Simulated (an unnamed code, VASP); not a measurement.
# Cross-check of GeSe between VASP and the unnamed code

Aim: how closely do two programs agree when they are given the same cell, functional and k mesh? Of the first pair: The structure shown is the start of the unnamed-code relaxation below; VASP solves that cell, so the two are compared at the walk's first step.

Main program and level: unnamed code; plane waves, with VASP 6.6.1 beside it; PBE.

## Step 1: The starting structure

The cell holds 4 atoms: 2 Se and 2 Ge. Its edges and angles: a = 4.380 Å, b = 3.820 Å, c = 29.368 Å, α = 90.0°, β = 90.0°, γ = 90.0°. It derives from GeSe. As first built, before any earlier steps moved the atoms or strained the cell (in the runner's words): one layer cut from layered GeSe (space group Pnma). Vacuum lies along c. The height across the vacuum is the one that the program set for its solve, not the one typed.

## Step 2: unnamed code: relaxation, PBE

The unnamed code runs on its default PAW (the set named soft_2) files.

The two programs are compared at the cell with which this relaxation starts, whose forces are those of its first step.

input.yaml

```yaml
crystal:
  lattice:
    - [4.38, 0.0, 0.0]
    - [0.0, 3.82, 0.0]
    - [0.0, 0.0, 18.78382]
  atoms:
    - { symbol: Se, position: [0.0, 0.0, 0.44140808] }
    - { symbol: Se, position: [0.5, 0.5, 0.55859192] }
    - { symbol: Ge, position: [0.891, 0.0, 0.57410154] }
    - { symbol: Ge, position: [0.391, 0.5, 0.42589846] }
  periodic: [true, true, false]
kpoints:
  mp_grid: { grid: [6, 7, 1] }
scf:
  occupations: { method: fermi_dirac, width: 0.05 }
hamiltonian:
  xc: pbe
  pseudopotentials: { kind: paw }
output:
  forces: true
  stress: true
relax:
  f_tol: 0.02
  max_steps: 50
  cell: {}
```

The run is started by

```bash
$ dft run input.yaml --threads 4 --pin off --max-ram 8192MiB --backend cpu --events-out ev --progress --plain --runs-dir out
```

Numbers of over 12 decimals in the logs are rounded to 6 here.

Output:

```text
Warning: crystal.periodic: the lattice vector that does not repeat stood 0.000° off the slab's normal, 18.784 Å along it as the deck builds it. The run solves the slab on a vector along the normal, 29.368 Å long, with every atom where it was (on the deck's vector they left 16.00 Å outside them, and the widest stretch free of ions among them is 2.20 Å). A fractional position that the run reports is one of the run's ce [...]
crystal.periodic: the lattice vector that does not repeat stood 0.000° off the slab's normal, 18.784 Å along it as the deck builds it. The run solves the slab on a vector along the normal, 29.368 Å long, with every atom where it was (on the deck's vector they left 16.00 Å outside them, and the widest stretch free of ions among them is 2.20 Å). A fractional position that the run reports is one of the run's cell, which [...]
Engine: dft, aarch64-unknown-linux-gnu
Pseudopotentials: kind: paw
Pseudopotential: Se, paw, valence charge 16, recommended cutoff 420 eV (normal), Se.paw
Pseudopotential: Ge, paw, valence charge 14, recommended cutoff 420 eV (normal), Ge.paw
Functional definition: PBE
  parameter kappa = 0.804
  parameter beta = 0.066725
  exchange = pbe_x(kappa = kappa, mu = beta*pi^2/3)
  correlation = pbe_c(beta = beta)
Crystal: 4 atoms, lattice volume = 491.368 Å³
Basis set: ecut = 420 eV, 9685 PW (Γ), exchange–correlation on 60×54×400 points (8 copies of the dense FFT grid, shifted against one another)
Bands: 36, of which v1, the nominal top of the filled ones, is band 30 counted from 1 (29 counted from 0)
Symmetry: 4 space group operations
Space group: Pmn21 (ITA 31), of the structure as read, at distance tolerance 7.9e-5 Å
k-points: 16 of 42 (time reversal used)
Non-local potential: Se, projectors of the file, l = 0: 2, l = 1: 2, l = 2: 3, l = 3: 1
Non-local potential: Ge, projectors of the file, l = 0: 2, l = 1: 2, l = 2: 3, l = 3: 1
PAW form: soft (Blöchl's): semilocal exchange-correlation on the pseudo side does not see the compensation charge
PAW one-centre angular grid: Se, 590 points (default); XC on 64 Gauss nodes
PAW one-centre angular grid: Ge, 590 points (default); XC on 64 Gauss nodes
Initial density: superposition of atomic densities (neutral atoms: chi_scale 0, normalization atom), corrected by the library's trained network
Initial wavefunctions: pseudopotential atomic-orbital guess
Functional: x = pbe(κ = 0.804, μ = 0.219515), c = pbe(β = 0.066725)
SCF iter   1: F=—  HF=-19528.841563 eV  |F-HF|=—  |Δ(HF+E_count)|=         —  Δρ=9.23e-4  dr2=7.02e-3  ethr=1.77e-3  ⟨swp⟩=10.1  Hψ=2856  notcnv=0
preconditioner: auto → Resta (q_TF=auto, 1.922 Å⁻¹)  ε∞=1.7  [insulator: Δε(μ)=1.200 eV  Ē_g=8.963 eV  σ=0.050 eV  W_gap=1.00  n_scr=56 (ndim 8)  ℏωp=7.5 eV  f_vac=0.775  D(μ)=0.00/eV (n_scr^D=0)  ε∞_Penn≈1.7  vacuum switching on, ρ_ref=5.8e-3 e/Å³]
[...]
SCF iter   1: F=—  HF=-19528.934003 eV  |F-HF|=—  |Δ(HF+E_count)|=         —  Δρ=5.06e-4  dr2=1.47e-3  ethr=2.38e-6  ⟨swp⟩=3.1  Hψ=3450  notcnv=0
preconditioner: auto → Resta (q_TF=auto, 1.916 Å⁻¹)  ε∞=1.7  [insulator: Δε(μ)=1.353 eV  Ē_g=8.838 eV  σ=0.050 eV  W_gap=1.00  n_scr=60 (ndim 8)  ℏωp=7.4 eV  f_vac=0.777  D(μ)=0.00/eV (n_scr^D=0)  ε∞_Penn≈1.7  vacuum switching on, ρ_ref=5.7e-3 e/Å³]
SCF iter   2: F=—  HF=-19528.933760 eV  |F-HF|=—  |Δ(HF+E_count)|=   2.44e-4  Δρ=2.33e-4  dr2=2.08e-4  ethr=2.38e-6  ⟨swp⟩=2.0  Hψ=690  notcnv=0
SCF iter   3: F=—  HF=-19528.933771 eV  |F-HF|=—  |Δ(HF+E_count)|=   1.09e-5  Δρ=8.38e-5  dr2=3.56e-5  ethr=3.47e-7  ⟨swp⟩=3.6  Hψ=1221  notcnv=0
SCF iter   4: F=—  HF=-19528.933786 eV  |F-HF|=—  |Δ(HF+E_count)|=   1.52e-5  Δρ=2.05e-5  dr2=1.69e-6  ethr=5.94e-8  ⟨swp⟩=2.2  Hψ=991  notcnv=0
SCF iter   5: F=—  HF=-19528.933695 eV  |F-HF|=—  |Δ(HF+E_count)|=   9.11e-5  Δρ=5.42e-6  dr2=1.47e-7  ethr=2.81e-9  ⟨swp⟩=2.9  Hψ=1152  notcnv=0
SCF iter   6: F=-19528.933695 eV  HF=-19528.933695 eV  |F-HF|=4.30e-8  |Δ(HF+E_count)|=   8.83e-8  Δρ=1.70e-6  dr2=1.11e-8  ethr=2.83e-11  ⟨swp⟩=7.0  Hψ=2796  notcnv=0
SCF 6 converged in 6 iterations: F = -19528.933695 eV  dr2 = 1.11e-8
relax step   6: F+E_penalty+E_count = -19528.93369499 eV  Δ(F+E_penalty+E_count) = -1.037e-3 eV  max|allowed force component| = 2.365e-2 eV/Å  Δτ_max = 0.0180 Å  P = -0.108 N/m  Ω = 500.634 Å³  energy of the carried Pulay correction = -2.084e-4 eV  fix = [c, alpha, beta]  reactions: c -0.000 N/m  (6 SCF iters, dr2 threshold 1.70e-8 eV, accepted)
[...]
relax step   7: F+E_penalty+E_count = -19528.93386610 eV  Δ(F+E_penalty+E_count) = -1.711e-4 eV  max|allowed force component| = 1.994e-2 eV/Å  Δτ_max = 0.0072 Å  P = +0.042 N/m  Ω = 498.738 Å³  energy of the carried Pulay correction = -1.661e-4 eV  fix = [c, alpha, beta]  reactions: c +0.000 N/m  (5 SCF iters, dr2 threshold 3.50e-8 eV, accepted)
[...]
relax step   8: F+E_penalty+E_count = -19528.93399804 eV  Δ(F+E_penalty+E_count) = -1.319e-4 eV  max|allowed force component| = 3.409e-4 eV/Å  Δτ_max = 0.0031 Å  P = +0.003 N/m  Ω = 499.209 Å³  energy of the carried Pulay correction = -1.766e-4 eV  fix = [c, alpha, beta]  reactions: c +0.000 N/m  (5 SCF iters, dr2 threshold 8.23e-9 eV, accepted)
[...]
relax step   9: F+E_penalty+E_count = -19528.93418791 eV  Δ(F+E_penalty+E_count) = -1.899e-4 eV  max|allowed force component| = 3.212e-4 eV/Å  Δτ_max = 0.0000 Å  P = +0.004 N/m  Ω = 499.209 Å³  fix = [c, alpha, beta]  reactions: c +0.000 N/m  stress off target by 8.78e-3 N/m on what of the cell is left free  SCF on the basis re-selected at this cell (its energy is not comparable with the rows above)  (8 SCF iters)
basis re-selected at this cell: Δ(F+E_penalty+E_count) = -1.899e-4 eV, ΔP = +0.001 N/m vs the last step (what re-selecting the basis moved, of the pressure what is left beyond the Pulay correction that the steps carried, after the strain that the cell walked since its last selection, with what the two solves' SCF thresholds leave and, on support functions, any second-order correction that the steps lacked; it is no m [...]
SCF converged after 8 iterations
Free energy (F): -19528.934188 eV
Harris-Foulkes:  -19528.934188 eV  (|F-HF|=5.89e-10)
Internal energy: -19528.934188 eV  (E = F + TS)
E sigma→0 (E₀):  -19528.934188 eV
Entropy (-TS):   -0.000000 eV (-0.000 meV/atom)
Fermi energy:    -4.040398 eV
--- Per-component energies (eV) ---
  E_band       = -1826.007715
  E_kinetic    = 453.652383
  E_local      = -120731.918545  (includes V_loc(G=0)·N_el)
  E_nonlocal   = -363.464986
  E_hartree    = 59653.698281
  E_xc         = -357.898573
  E_vxc        = -322.719278  (∫ρ·V_xc dr)
  E_paw        = -7851.977620  (= ΣΔE_a)
  E_vpaw       = -168.953208  (= ΣTr[D̂ρ^β])
  E_aug_tail   = -0.000612  (compensation charges beyond the density's cutoff)
  E_ewald      = 49668.975485
  E_smearing   = -0.000000  (= −TS)
  E_closure    = 0.000000  (closes the sum)
  Σ components = -19528.934188   (vs F -19528.934188, Δ=0.00e0)
--- Forces (eV/Å), atoms counted from 1 ---
  atom   1  Se     0.00017574    -0.00000000     0.00016350
  atom   2  Se     0.00017574    -0.00000000    -0.00016350
  atom   3  Ge    -0.00017571     0.00000000     0.00032119
  atom   4  Ge    -0.00017571     0.00000000    -0.00032119
  max |Σ_I F_I| component: 5.67e-8 eV/Å
--- 2D stress c σ (N/m, compression-positive) ---
        0.008784      -0.000000      -0.000000
       -0.000000      -0.000301       0.000000
       -0.000000       0.000000       0.000000
  P = ½ c Tr σ = 0.0042 N/m
--- Relaxed structure (8 steps of the walk, 7 accepted, 1 SCFs on fresh bases) ---
  F+E_penalty+E_count = -19528.93418791 eV   max|allowed force component| = 3.212e-4 eV/Å   (the final SCF, on the basis selected at the relaxed cell)
  cell:  # Å, volume = 499.2089 Å³
    - [4.277405, -9.804848084372381e-18, 0]
    - [-8.551260201438926e-18, 3.974046, 0]
    - [0, 0, 29.367640]
  atoms:
    - { symbol: Se, position: [-0.011273, 0, 0.275471] }
    - { symbol: Se, position: [0.488727, 0.500000, 0.364138] }
    - { symbol: Ge, position: [0.902273, 0, 0.361003] }
    - { symbol: Ge, position: [0.402273, 0.500000, 0.278607] }
```

Run time: 43 s. Hardware: 4 threads of Arm Neoverse V2, shared host; peak memory 0.84 GiB.

Reading the cycles: dr2 is the Hartree energy of the density residual (eV), the measure of convergence; HF is the Harris–Foulkes estimate of the energy, which meets the free energy F at convergence.

## Step 3: VASP: single point, PBE, start cell, pair 1

The same cell, functional, mesh and smearing now go to VASP, with its own data sets.

Lines of VASP's logs that name or quote its potential files are left out.

INCAR

```
SYSTEM = GeSe
PREC = Accurate
ENCUT = 410
EDIFF = 1E-06
NELM = 120
ISMEAR = -1
SIGMA = 0.05
LREAL = .FALSE.
ALGO = Normal
GGA = PE
NBANDS = 26
LORBIT = 11
LWAVE = .FALSE.
LCHARG = .FALSE.
ISIF = 2
LDIPOL = .TRUE.
IDIPOL = 3
DIPOL = 0.5 0.5 0.32
LVHAR = .TRUE.
LASPH = .TRUE.
GGA_COMPAT = .FALSE.
EFERMI = MIDGAP
NELMDL = -8
KPAR = 2
```

POSCAR

```
GeSe
1.0
    4.3800000000      0.0000000000      0.0000000000
    0.0000000000      3.8200000000      0.0000000000
    0.0000000000      0.0000000000     29.3676400000
Se Ge
2 2
Direct
    0.0000000000      0.0000000000      0.2823287809
    0.5000000000      0.5000000000      0.3572806667
    0.8910000000      0.0000000000      0.3672007693
    0.3910000000      0.5000000000      0.2724086784
```

KPOINTS

```
Automatic mesh
0
Gamma
6 7 1
0 0 0
```

PAW data sets: Se and Ge_d (PBE family, release 64).

The run is started by

```bash
$ mpirun -np 2 vasp_std
```

Output:

```text
[banner, memory and clock lines left out]
running    2 mpi-ranks, on    1 nodes
 distrk:  each k-point on    1 cores,    2 groups
 distr:  one band on    1 cores,    1 groups

 POSCAR found type information on POSCAR SeGe
 POSCAR found :  2 types and       4 ions
 LDA part: xc-table for (Slater+PW92), standard interpolation
 POSCAR, INCAR and KPOINTS ok, starting setup
 FFT: planning ... GRIDC
 FFT: planning ... GRID_SOFT
 FFT: planning ... GRID
 WAVECAR not read
 entering main loop
       N       E                     dE             d eps       ncg     rms          rms(c)
DAV:   1     0.266279024681E+03    0.26628E+03   -0.16342E+04   968   0.128E+03
DAV:   2     0.223956288031E+02   -0.24388E+03   -0.23890E+03  1146   0.265E+02
DAV:   3    -0.156503934318E+02   -0.38046E+02   -0.37786E+02  1244   0.123E+02
DAV:   4    -0.169610099786E+02   -0.13106E+01   -0.13074E+01  1006   0.287E+01
DAV:   5    -0.170100358056E+02   -0.49026E-01   -0.49004E-01  1310   0.539E+00
DAV:   6    -0.170104345134E+02   -0.39871E-03   -0.39869E-03  1186   0.448E-01
DAV:   7    -0.170104513427E+02   -0.16829E-04   -0.16829E-04  1304   0.835E-02
DAV:   8    -0.170104517463E+02   -0.40359E-06   -0.40354E-06   990   0.121E-02    0.482E+00
DAV:   9    -0.167773065943E+02    0.23315E+00   -0.62106E-01  1134   0.401E+00    0.302E+00
DAV:  10    -0.167517753780E+02    0.25531E-01   -0.17957E-01  1112   0.201E+00    0.724E-01
DAV:  11    -0.167441531701E+02    0.76222E-02   -0.26311E-02  1066   0.110E+00    0.159E-01
DAV:  12    -0.167419149468E+02    0.22382E-02   -0.40502E-03  1024   0.509E-01    0.723E-02
DAV:  13    -0.167412540369E+02    0.66091E-03   -0.56722E-04  1142   0.115E-01    0.439E-02
DAV:  14    -0.167406077850E+02    0.64625E-03   -0.91563E-04  1058   0.985E-02    0.238E-02
[...]
DAV:  19    -0.167414932305E+02   -0.10134E-03   -0.58154E-06   842   0.969E-03    0.159E-03
DAV:  20    -0.167415263630E+02   -0.33133E-04   -0.97283E-07   786   0.361E-03    0.919E-04
DAV:  21    -0.167415670638E+02   -0.40701E-04   -0.26345E-06   778   0.421E-03    0.536E-04
DAV:  22    -0.167415694375E+02   -0.23737E-05   -0.34761E-08   782   0.122E-03    0.370E-04
DAV:  23    -0.167415814567E+02   -0.12019E-04   -0.49844E-07   698   0.187E-03    0.182E-04
DAV:  24    -0.167415833049E+02   -0.18481E-05   -0.42992E-08   770   0.838E-04    0.159E-04
DAV:  25    -0.167415844792E+02   -0.11744E-05   -0.88912E-09   612   0.592E-04    0.582E-05
DAV:  26    -0.167415849667E+02   -0.48744E-06   -0.60772E-09   630   0.396E-04
   1 F= -.16741585E+02 E0= -.16741585E+02  d E =-.808718E-06
```

[end of part 1 of 2]

[Lines on the potential files, build, host, timing and source positions are cut from VASP's logs without a mark.]

[Logs are printed without paths, hosts, clocks, repeated set-up lines and the standing remarks that a program may print on its own settings, such as how far it seeks lower states.]

[Hosts, paths, dates, database ids (printed as entryN), source tags and the programs' standing remarks are cut or masked in the printed files.]

[VASP runs that did not converge can be left out without a line of their own.]
